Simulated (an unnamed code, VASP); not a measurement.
# Cross-check of ZnPS3 between VASP and the unnamed code

Wanted: the spread between two codes on one cell, functional and k mesh. The cell is taken from a series of runs on this material, whose earlier steps may have relaxed, scaled, displaced or heated it; both programs get it as it stands.

Main program and level: unnamed code; plane waves, with VASP 6.6.1 beside it; PBE0.

## Step 1: Starting point

It takes space group C2/m (No. 12, monoclinic). The conventional cell has a = 5.848 Å, b = 10.137 Å, c = 6.591 Å, α = 90.00°, β = 107.04°, γ = 90.00°. Zn has 6 S at 2.50 to 2.51 Å nearest. P has 3 S at 2.03 Å and 1 P at 2.19 Å nearest. Nearest to S lie 1 P at 2.03 Å and 2 Zn at 2.50 Å. Nearest to S lie 1 P at 2.03 Å and 2 Zn at 2.51 Å. Farther neighbours and most contacts between anions are not listed.

## Step 2: unnamed code: single point, PBE0

The unnamed code runs on its default PAW (the set named soft_2) files.

With cell and atoms fixed, the geometry can't cause a difference; cores, projectors, grids and the points listed under the comparison can.

The input, input.yaml:

```yaml
crystal:
  lattice:
    - [2.9241439516, -5.0686337764, 0.0002131003]
    - [2.9241439516, 5.0686337764, 0.0002131003]
    - [-1.9314010456, 0.0, 6.30138264]
  atoms:
    - { symbol: Zn, position: [0.6674819479, 0.3325180521, 0.0] }
    - { symbol: Zn, position: [0.3325180521, 0.6674819479, 0.0] }
    - { symbol: P, position: [0.9420357264, 0.9420357264, 0.8265338672] }
    - { symbol: P, position: [0.0579642736, 0.0579642736, 0.1734661328] }
    - { symbol: S, position: [0.5801548021, 0.9164201668, 0.7487598531] }
    - { symbol: S, position: [0.0835798332, 0.4198451979, 0.2512401469] }
    - { symbol: S, position: [0.7465943414, 0.7465943414, 0.2505942246] }
    - { symbol: S, position: [0.2534056586, 0.2534056586, 0.7494057754] }
    - { symbol: S, position: [0.4198451979, 0.0835798332, 0.2512401469] }
    - { symbol: S, position: [0.9164201668, 0.5801548021, 0.7487598531] }
kpoints:
  mp_grid: { grid: [4, 4, 2] }
  band_path:
    path:
      - [0.0, 0.0, 0.0]
      - [-0.5, 0.5, 0.0]
      - [-0.5, 0.5, 0.5]
      - [0.0, 0.0, 0.5]
      - [-0.5, 0.0, 0.5]
      - [-0.5, 0.0, 0.0]
      - [0.3333333333, 0.3333333333, -0.5]
      - [0.3333333333, 0.3333333333, 0.25]
    npoints: 1
hamiltonian:
  xc: pbe0
scf:
  occupations: { method: fixed }
  n_extra_bands: 7
output:
  eigenvalues: true
```

Command:

```bash
$ dft run input.yaml --threads 8 --pin off --max-ram 55296MiB --backend cuda --events-out ev --progress --plain --runs-dir out --devices 1 --max-vram 24GiB
```

Numbers of over 12 decimals in the logs are rounded to 6 here.

The log of the run:

```text
scf.n_extra_bands = 7 over 35 filled bands (N_el = 70.0): the run solves 42 bands
GPUs: using 1 of 1 available (devices: 1).
Engine: dft, x86_64-unknown-linux-gnu
Pseudopotentials: kind: paw
Pseudopotential: Zn, paw, valence charge 12, recommended cutoff 420 eV (normal), Zn.paw
Pseudopotential: P, paw, valence charge 5, recommended cutoff 420 eV (normal), P.paw
Pseudopotential: S, paw, valence charge 6, recommended cutoff 420 eV (normal), S.paw
Functional definition: PBE0
  parameter a = 0.25
  parameter kappa = 0.804
  parameter beta = 0.066725
  exchange = (1 - a)*pbe_x(kappa = kappa, mu = beta*pi^2/3) + a*exact_x
  correlation = pbe_c(beta = beta)
davidson cushion auto → on  (no smearing: the cushion is to keep the highest requested band from converging to the state above it; pin scf.eigensolver.cushion to override)
concurrent solve slots: 7 of 8 are kept, ahead of what memory takes: no pass of the eigensolver takes more rounds on 7
device memory: the entry about to start is reckoned to put 5.6 GiB on a device that reports 78.6 GiB free (of which the cap on the GPU budget leaves the run 24.0 GiB)
GPU FFT provider: cuFFT
GPU libraries: cuBLAS 13.8.2, cuFFT 12.4.0, cuSOLVER 12.3.4
Crystal: 10 atoms, lattice volume = 186.795 Å³
Basis set: ecut = 420 eV, 3641 PW (Γ)
Bands: 42, of which v1, the nominal top of the filled ones, is band 35 counted from 1 (34 counted from 0)
Symmetry: 4 space group operations
Space group: C2/m (ITA 12), of the structure as read, at distance tolerance 5.7e-5 Å
k-points: 14 of 32
Non-local potential: Zn, projectors of the file, l = 0: 2, l = 1: 2, l = 2: 3, l = 3: 1
Non-local potential: P, projectors of the file, l = 0: 2, l = 1: 2, l = 2: 2
Non-local potential: S, projectors of the file, l = 0: 2, l = 1: 2, l = 2: 2
PAW form: soft (Blöchl's): semilocal exchange-correlation on the pseudo side does not see the compensation charge
PAW frozen core: Zn, regenerated for the run's functional, and the local potential with it (the file was generated under x = pbe(κ = 0.804, μ = 0.219515), c = pbe(β = 0.066725))
PAW frozen core: P, regenerated for the run's functional, and the local potential with it (the file was generated under x = pbe(κ = 0.804, μ = 0.219515), c = pbe(β = 0.066725))
PAW frozen core: S, regenerated for the run's functional, and the local potential with it (the file was generated under x = pbe(κ = 0.804, μ = 0.219515), c = pbe(β = 0.066725))
PAW one-centre angular grid: Zn, 590 points (default); XC on 64 Gauss nodes
PAW one-centre angular grid: P, 110 points (default); XC on 64 Gauss nodes
PAW one-centre angular grid: S, 110 points (default); XC on 64 Gauss nodes
Initial density: superposition of atomic densities (neutral atoms: chi_scale 0, normalization atom), corrected by the library's trained network
Initial wavefunctions: pseudopotential atomic-orbital guess
GPU buffer pool allocated for 72000 grid points (all kernels)
GPU transforms: local potential and band sums: pruned to the plane-wave sphere, on 40×40×45
Functional: x = pbe(κ = 0.804, μ = 0.219515), c = pbe(β = 0.066725), warm-up for x = 0.75 pbe(κ = 0.804, μ = 0.219515) + 0.25 exact, c = pbe(β = 0.066725)
SCF iter   1: F=—  HF=-13565.513568 eV  |F-HF|=—  |Δ(HF+E_count)|=         —  Δρ=1.86e-3  dr2=8.74e-3  ethr=1.77e-3  ⟨swp⟩=8.5  Hψ=3048  notcnv=0
preconditioner: auto → none  [insulator: Δε(μ)=2.356 eV  Ē_g=9.688 eV  n_scr=38 (ndim 8)  ℏωp=22.7 eV  f_vac=0.015]
SCF iter   2: F=—  HF=-13565.515358 eV  |F-HF|=—  |Δ(HF+E_count)|=   1.79e-3  Δρ=1.40e-3  dr2=7.97e-3  ethr=1.25e-5  ⟨swp⟩=4.8  Hψ=2251  notcnv=0  defer=1
iter 3 solved again at ethr=7.49e-7 eV; its pass at ethr=1.14e-5 eV (dr2=5.24e-4 eV) is discarded
SCF iter   3: F=-13565.514135 eV  HF=-13565.513695 eV  |F-HF|=4.40e-4  |Δ(HF+E_count)|=   1.66e-3  Δρ=6.54e-4  dr2=5.05e-4  ethr=7.49e-7  ⟨swp⟩=3.0  Hψ=2866  notcnv=0
SCF 1 stopped early in 3 iterations: F = -13565.514135 eV  dr2 = 5.05e-4
  greatest PAW one-centre occupation: 0.988 electrons in one spin orbital (limit 2), on the Zn atom at site 1 (counted from 0), in its partial waves of l = 2
concurrent solve slots: 7 of 8 are kept, ahead of what memory takes: no pass of the eigensolver takes more rounds on 7
device memory: the entry about to start is reckoned to put 6.1 GiB (of the 6.2 GiB reckoned in all, the device holds 0.1 GiB already) on a device that reports 78.5 GiB free (of which the cap on the GPU budget leaves the run 24.0 GiB)
GPU FFT provider: cuFFT
GPU libraries: cuBLAS 13.8.2, cuFFT 12.4.0, cuSOLVER 12.3.4
Initial density: handed on by an earlier stage of this run
Initial wavefunctions: those handed on with the density
GPU buffer pool allocated for 72000 grid points (all kernels)
GPU transforms: local potential and band sums: pruned to the plane-wave sphere, on 40×40×45
Functional: x = 0.75 pbe(κ = 0.804, μ = 0.219515) + 0.25 exact, c = pbe(β = 0.066725)
Exchange kernel: α = 0.2500, full range, Wigner–Seitz truncation, v(0) = 11084.0181 eV·Å³, q-mesh 4×4×2, nearest image of the exchange supercell L = 13.18 Å, pair-density grid 25×25×27, without the augmentation charges, whose exchange is taken in its separable form by FFT convolution over the k-point mesh (sized by the pseudopotential files, 36×36×45 at the most), smooth part of the exact exchange by density-matrix convolution in up to 3.84 GiB of GPU memory as planned if the GPU has room (build and FFT work areas not counted)
Frozen-core exchange: fock
SCF iter   1: F=—  HF=-13571.744803 eV  |F-HF|=—  |Δ(HF+E_count)|=         —  Δρ=1.34e-2  dr2=2.05e-1  ethr=7.21e-6  ⟨swp⟩=7.1  Hψ=3212  notcnv=0
preconditioner: auto → none  [insulator: Δε(μ)=4.205 eV  Ē_g=12.579 eV  n_scr=38 (ndim 8)  ℏωp=22.7 eV  f_vac=0.015]
SCF iter   2: F=—  HF=-13571.690416 eV  |F-HF|=—  |Δ(HF+E_count)|=   5.44e-2  Δρ=2.55e-3  dr2=3.19e-2  ethr=7.21e-6  ⟨swp⟩=5.1  Hψ=2510  notcnv=0
SCF iter   3: F=—  HF=-13571.729217 eV  |F-HF|=—  |Δ(HF+E_count)|=   3.88e-2  Δρ=3.64e-3  dr2=1.30e-2  ethr=7.21e-6  ⟨swp⟩=4.0  Hψ=2258  notcnv=0
SCF iter   4: F=—  HF=-13571.727280 eV  |F-HF|=—  |Δ(HF+E_count)|=   1.94e-3  Δρ=1.59e-3  dr2=2.74e-3  ethr=7.21e-6  ⟨swp⟩=2.9  Hψ=1340  notcnv=0
SCF iter   5: F=—  HF=-13571.731560 eV  |F-HF|=—  |Δ(HF+E_count)|=   4.28e-3  Δρ=7.07e-4  dr2=1.00e-3  ethr=3.00e-6  ⟨swp⟩=3.0  Hψ=1501  notcnv=0
SCF iter   6: F=—  HF=-13571.731243 eV  |F-HF|=—  |Δ(HF+E_count)|=   3.17e-4  Δρ=1.29e-4  dr2=1.34e-4  ethr=1.30e-6  ⟨swp⟩=3.2  Hψ=1743  notcnv=0
SCF iter   7: F=-13571.731206 eV  HF=-13571.731208 eV  |F-HF|=2.10e-6  |Δ(HF+E_count)|=   3.54e-5  Δρ=3.93e-5  dr2=1.45e-5  ethr=1.75e-7  ⟨swp⟩=3.1  Hψ=1572  notcnv=0
SCF 2 stopped early in 7 iterations: F = -13571.731206 eV  dr2 = 1.45e-5
  greatest PAW one-centre occupation: 0.990 electrons in one spin orbital (limit 2), on the Zn atom at site 1 (counted from 0), in its partial waves of l = 2
hybrid outer 1: dexx = +6.506e-2 eV, tail = 1.25e-4 eV
GPU FFT provider: cuFFT
GPU libraries: cuBLAS 13.8.2, cuFFT 12.4.0, cuSOLVER 12.3.4
GPU buffer pool allocated for 72000 grid points (all kernels)
GPU transforms: local potential and band sums: pruned to the plane-wave sphere, on 40×40×45
Exchange kernel: α = 0.2500, full range, Wigner–Seitz truncation, v(0) = 11084.0181 eV·Å³, q-mesh 4×4×2, nearest image of the exchange supercell L = 13.18 Å, pair-density grid 25×25×27, without the augmentation charges, whose exchange is taken in its separable form by FFT convolution over the k-point mesh (sized by the pseudopotential files, 36×36×45 at the most), smooth part of the exact exchange by density-matrix convolution in up to 3.84 GiB of GPU memory as planned if the GPU has room (build and FFT work areas not counted)
Frozen-core exchange: fock
SCF iter   1: F=—  HF=-13571.729863 eV  |F-HF|=—  |Δ(HF+E_count)|=         —  Δρ=8.16e-5  dr2=9.99e-6  ethr=8.91e-7  ⟨swp⟩=3.0  Hψ=1329  notcnv=0
preconditioner: auto → none  [insulator: Δε(μ)=4.237 eV  Ē_g=12.446 eV  n_scr=38 (ndim 8)  ℏωp=22.7 eV  f_vac=0.016]
iter 2 solved again at ethr=9.77e-10 eV; its pass at ethr=1.13e-8 eV (dr2=6.84e-7 eV) is discarded
SCF iter   2: F=—  HF=-13571.729863 eV  |F-HF|=—  |Δ(HF+E_count)|=   6.91e-7  Δρ=2.47e-5  dr2=1.48e-6  ethr=9.77e-10  ⟨swp⟩=2.0  Hψ=3354  notcnv=0
SCF iter   3: F=—  HF=-13571.729868 eV  |F-HF|=—  |Δ(HF+E_count)|=   5.18e-6  Δρ=2.08e-5  dr2=6.75e-7  ethr=9.76e-10  ⟨swp⟩=5.1  Hψ=2105  notcnv=0
SCF iter   4: F=-13571.729867 eV  HF=-13571.729868 eV  |F-HF|=3.79e-8  |Δ(HF+E_count)|=   1.89e-7  Δρ=5.49e-6  dr2=8.11e-8  ethr=8.87e-10  ⟨swp⟩=3.0  Hψ=1358  notcnv=0
SCF 3 converged in 4 iterations: F = -13571.729867 eV  dr2 = 8.11e-8
hybrid outer 2: dexx = +6.408e-6 eV, tail = 2.35e-7 eV, Δε = 3.69e-3 eV (about 1.96e-4 eV left of the loop's levels)
the search or the solves at the SCF's close seem to have found levels that the self-consistency loop had missed (the run counts 1). By its estimate they hold under 1e-12 electrons; where the run keeps them, the occupations were computed again with them
device memory: the entry about to start is reckoned to put 1.0 GiB on a device that reports 78.5 GiB free (of which the cap on the GPU budget leaves the run 24.0 GiB)
NSCF: frozen V_eff on 8 k-points
hybrid SCF converged: 2 outer / 11 inner (+3 warm-up), last move |dexx| = 6.41e-6 eV, tail = 2.35e-7 eV
Stability not checked: this state was not tested for a lower state beside it, because the functional holds exact exchange (a hybrid, or Hartree-Fock), whose exchange loop this test does not read (fock_operator; see scf.lower_state_search)
Free energy (F): -13571.729868 eV
Frozen-core exchange: fock
Harris-Foulkes:  -13571.729868 eV  (|F-HF|=3.79e-8)
Internal energy: -13571.729868 eV  (E = F + TS)
E sigma→0 (E₀):  -13571.729868 eV
Fermi energy:    5.306184 eV
--- Per-component energies (eV) ---
  E_band       = -108.474980
  E_kinetic    = 1053.417965
  E_local      = -5440.208816  (includes V_loc(G=0)·N_el)
  E_nonlocal   = 1479.201138
  E_hartree    = 2278.667546
  E_xc         = -756.672524
  E_vxc        = -583.970457  (∫ρ·V_xc dr)
  E_exx        = -197.546449  (= α·E_x^exact, valence–valence)
  E_paw        = -8443.060499  (= ΣΔE_a)
  E_vpaw       = -779.164767  (= ΣTr[D̂ρ^β])
  E_aug_tail   = -0.000725  (compensation charges beyond the density's cutoff)
  E_ewald      = -3546.020558
  E_core_change = 0.493054  (= ΣΔE_core)
  E_smearing   = -0.000000  (= −TS)
  E_closure    = 0.000000  (closes the sum)
  Σ components = -13571.729868   (vs F -13571.729868, Δ=1.82e-12)
--- Band table (eV; the first three rows and the last of 14) ---
  k-point 0: bands = [... 31 lower, 4.4597, 4.5354, 4.9561, 5.0032, 9.5433, 10.6572, 10.7042, 10.9695, ... 3 higher]
  k-point 1: bands = [... 31 lower, 4.3846, 4.4458, 5.0299, 5.0953, 9.9724, 10.5954, 10.8689, 11.0506, ... 3 higher]
  k-point 2: bands = [... 31 lower, 4.2496, 4.3877, 4.5256, 4.7777, 10.3090, 10.6823, 10.9527, 11.1021, ... 3 higher]
  k-point 13: bands = [... 31 lower, 3.5100, 4.3684, 4.9069, 4.9294, 10.1352, 10.3016, 10.6832, 10.8395, ... 3 higher]
```

Wall time 8.9 s (1 × NVIDIA H100 80GB HBM3 with 8 threads of AMD EPYC 7R13 (Zen 3), shared host); peak memory 1.4 GiB.

Reading the cycles: dr2 is the Hartree energy of the density residual (eV), the measure of convergence; HF is the Harris–Foulkes estimate of the energy, which meets the free energy F at convergence.

(Continued in part 2 of 2.)

[Lines on the potential files, build, host, timing and source positions are cut from VASP's logs without a mark.]

[Logs are printed without paths, hosts, clocks, repeated set-up lines and the standing remarks that a program may print on its own settings, such as how far it seeks lower states.]

[Hosts, paths, dates, database ids (printed as entryN), source tags and the programs' standing remarks are cut or masked in the printed files.]

[VASP runs that did not converge can be left out without a line of their own.]
